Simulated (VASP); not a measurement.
# Settings for AlRu: response to an epitaxial strain

AlRu, Pm-3m (no. 221), 2 atoms in the cell. PBE, relaxations at fixed in-plane lattice; PAW potentials Ru_pv, Al (PBE set). VASP 6.6.1.

Wanted: D ln c / d ln a, c relaxed at each in-plane lattice within 0.03 d ln c / d ln a; biaxial modulus within 3 %.

The series start from Cutoff ENCUT (eV): 350; k mesh: 14 × 14 × 14; EDIFFG: -0.002; Largest in-plane strain: 0.02. Each series keeps the choices made before it, and each single choice may use up half of a tolerance. Times cover all steps of a run.

## Cutoff ENCUT (eV)

| Cutoff ENCUT (eV) | D ln c / d ln a, c relaxed at each in-plane lattice (d ln c / d ln a) | Biaxial modulus (GPa) | Time (s) |
|---|---|---|---|
| 200 | -0.717 | 485.6 | 181 |
| 250 | -0.949 | 328.2 | 128 |
| 300 | -0.970 | 316.9 | 190 |
| 350 | -0.974 | 319.2 | 162 |
| 400 | -0.974 | 317.3 | 218 |
| 450 (reference) | -0.971 | 315.4 | 192 |

Chosen: 300, the loosest value from which every tighter one stays within half of the tolerance.

## k mesh

| k mesh | D ln c / d ln a, c relaxed at each in-plane lattice (d ln c / d ln a) | Biaxial modulus (GPa) | Time (s) |
|---|---|---|---|
| 4 × 4 × 4 | -0.774 | 382.8 | 44 |
| 6 × 6 × 6 | -1.072 | 286.2 | 55 |
| 8 × 8 × 8 | -1.058 | 287.3 | 77 |
| 10 × 10 × 10 | -0.929 | 329.3 | 99 |
| 14 × 14 × 14 | -0.970 | 316.9 | 190 |
| 18 × 18 × 18 (reference) | -0.925 | 331.3 | 262 |

Chosen: 18 × 18 × 18; the next looser run is off by more than half of the tolerance, so convergence isn't shown beyond this value.

## EDIFFG

| EDIFFG | D ln c / d ln a, c relaxed at each in-plane lattice (d ln c / d ln a) | Biaxial modulus (GPa) | Time (s) |
|---|---|---|---|
| -0.05 | -0.947 | 328.1 | 200 |
| -0.02 | -0.947 | 328.1 | 175 |
| -0.01 | -0.935 | 329.6 | 180 |
| -0.005 | -0.922 | 331.7 | 197 |
| -0.002 | -0.925 | 331.3 | 262 |
| -0.0005 (reference) | -0.927 | 331 | 374 |

Chosen: -0.01.

## Largest in-plane strain

| Largest in-plane strain | D ln c / d ln a, c relaxed at each in-plane lattice (d ln c / d ln a) | Biaxial modulus (GPa) | Time (s) |
|---|---|---|---|
| 0.03 | -0.933 | 330.1 | 172 |
| 0.02 | -0.935 | 329.6 | 180 |
| 0.01 | -0.949 | 327.3 | 169 |
| 0.005 (reference) | -0.947 | 327.6 | 161 |

Chosen: 0.03.

## All choices together

| Input | D ln c / d ln a, c relaxed at each in-plane lattice (d ln c / d ln a) | Biaxial modulus (GPa) | Time (s) |
|---|---|---|---|
| only the atoms relax, so c stays (naive) | 0.000 | 470.3 | 94 |
| chosen settings | -0.933 | 330.1 | 172 |
| reference settings throughout | -0.931 | 328.4 | 341 |

The chosen settings stay within the tolerance of the reference run, but the reference itself isn't shown to be converged in: k mesh.

## The input

INCAR.step1:
```
SYSTEM = AlRu
PREC = Accurate
ENCUT = 300
EDIFF = 1E-8
ISMEAR = 1
SIGMA = 0.2
LREAL = .False.
LASPH = .True.
NELM = 100
ALGO = Normal
LWAVE = .False.
LCHARG = .False.
IBRION = 2
NSW = 60
ISIF = 3
EDIFFG = -0.002
POTIM = 0.5
KPAR = 4
```

INCAR.step2, as INCAR.step1 but for:
```
- EDIFFG = -0.002
+ EDIFFG = -0.01
+ LATTICE_CONSTRAINTS = .FALSE. .FALSE. .TRUE.
```

KPOINTS:
```
Automatic mesh
0
Gamma
  18 18 18
  0 0 0
```

POSCAR.step1:
```
AlRu
1.0
    2.9916000000      0.0000000000      0.0000000000
    0.0000000000      2.9916000000      0.0000000000
    0.0000000000      0.0000000000      2.9916000000
Ru Al
1 1
Direct
    0.5000000000      0.5000000000      0.5000000000
    0.0000000000      0.0000000000      0.0000000000
```

POSCAR.step2:
```
AlRu
1.0
    3.0017753825      0.0000000000      0.0000000000
    0.0000000000      3.0017753825      0.0000000000
    0.0000000000      0.0000000000      3.0017753825
Ru Al
1 1
Direct
    0.5000000000      0.5000000000      0.5000000000
    0.0000000000      0.0000000000      0.0000000000
```

POSCAR.step4:
```
AlRu
1.0
    2.9117221210      0.0000000000      0.0000000000
    0.0000000000      2.9117221210      0.0000000000
    0.0000000000      0.0000000000      3.0017753825
Ru Al
1 1
Direct
    0.5000000000      0.5000000000      0.5000000000
    0.0000000000      0.0000000000      0.0000000000
```

POSCAR.step6:
```
AlRu
1.0
    2.9567487518      0.0000000000      0.0000000000
    0.0000000000      2.9567487518      0.0000000000
    0.0000000000      0.0000000000      3.0017753825
Ru Al
1 1
Direct
    0.5000000000      0.5000000000      0.5000000000
    0.0000000000      0.0000000000      0.0000000000
```

POSCAR.step8:
```
AlRu
1.0
    3.0468020132      0.0000000000      0.0000000000
    0.0000000000      3.0468020132      0.0000000000
    0.0000000000      0.0000000000      3.0017753825
Ru Al
1 1
Direct
    0.5000000000      0.5000000000      0.5000000000
    0.0000000000      0.0000000000      0.0000000000
```

POSCAR.step10:
```
AlRu
1.0
    3.0918286440      0.0000000000      0.0000000000
    0.0000000000      3.0918286440      0.0000000000
    0.0000000000      0.0000000000      3.0017753825
Ru Al
1 1
Direct
    0.5000000000      0.5000000000      0.5000000000
    0.0000000000      0.0000000000      0.0000000000
```

Commands (each step's output is kept before the next begins):
```
cat potpaw_PBE.64/Ru_pv/POTCAR potpaw_PBE.64/Al/POTCAR > POTCAR
cp INCAR.step1 INCAR
cp POSCAR.step1 POSCAR
mpirun -np 4 vasp_std > vasp.out
# POSCAR: the relaxed cell with a and b scaled by 1
cp INCAR.step2 INCAR
cp POSCAR.step2 POSCAR
mpirun -np 4 vasp_std > vasp.out
cp CONTCAR POSCAR
mpirun -np 4 vasp_std > vasp.out
# POSCAR: the relaxed cell with a and b scaled by 0.97
cp POSCAR.step4 POSCAR
mpirun -np 4 vasp_std > vasp.out
cp CONTCAR POSCAR
mpirun -np 4 vasp_std > vasp.out
# POSCAR: the relaxed cell with a and b scaled by 0.985
cp POSCAR.step6 POSCAR
mpirun -np 4 vasp_std > vasp.out
cp CONTCAR POSCAR
mpirun -np 4 vasp_std > vasp.out
# POSCAR: the relaxed cell with a and b scaled by 1.015
cp POSCAR.step8 POSCAR
mpirun -np 4 vasp_std > vasp.out
cp CONTCAR POSCAR
mpirun -np 4 vasp_std > vasp.out
# POSCAR: the relaxed cell with a and b scaled by 1.03
cp POSCAR.step10 POSCAR
mpirun -np 4 vasp_std > vasp.out
cp CONTCAR POSCAR
mpirun -np 4 vasp_std > vasp.out
```

The chosen input took VASP 6.6.1 172 s on 4 cores (Intel Xeon 6975P-C (Granite Rapids)), a shared host.

## An input that fails: the whole cell relaxes, so the strain is gone

It runs to its end, but against the unchanged starting input it is off by 0.973 d ln c / d ln a in the D ln c / d ln a, c relaxed at each in-plane lattice, 100 % in the biaxial modulus.

Changes against the starting input:
```
(steps 2 and 3 and 4 and 5 and 6 and 7 and 8 and 9 and 10 and 11)
- LATTICE_CONSTRAINTS = .FALSE. .FALSE. .TRUE.
```
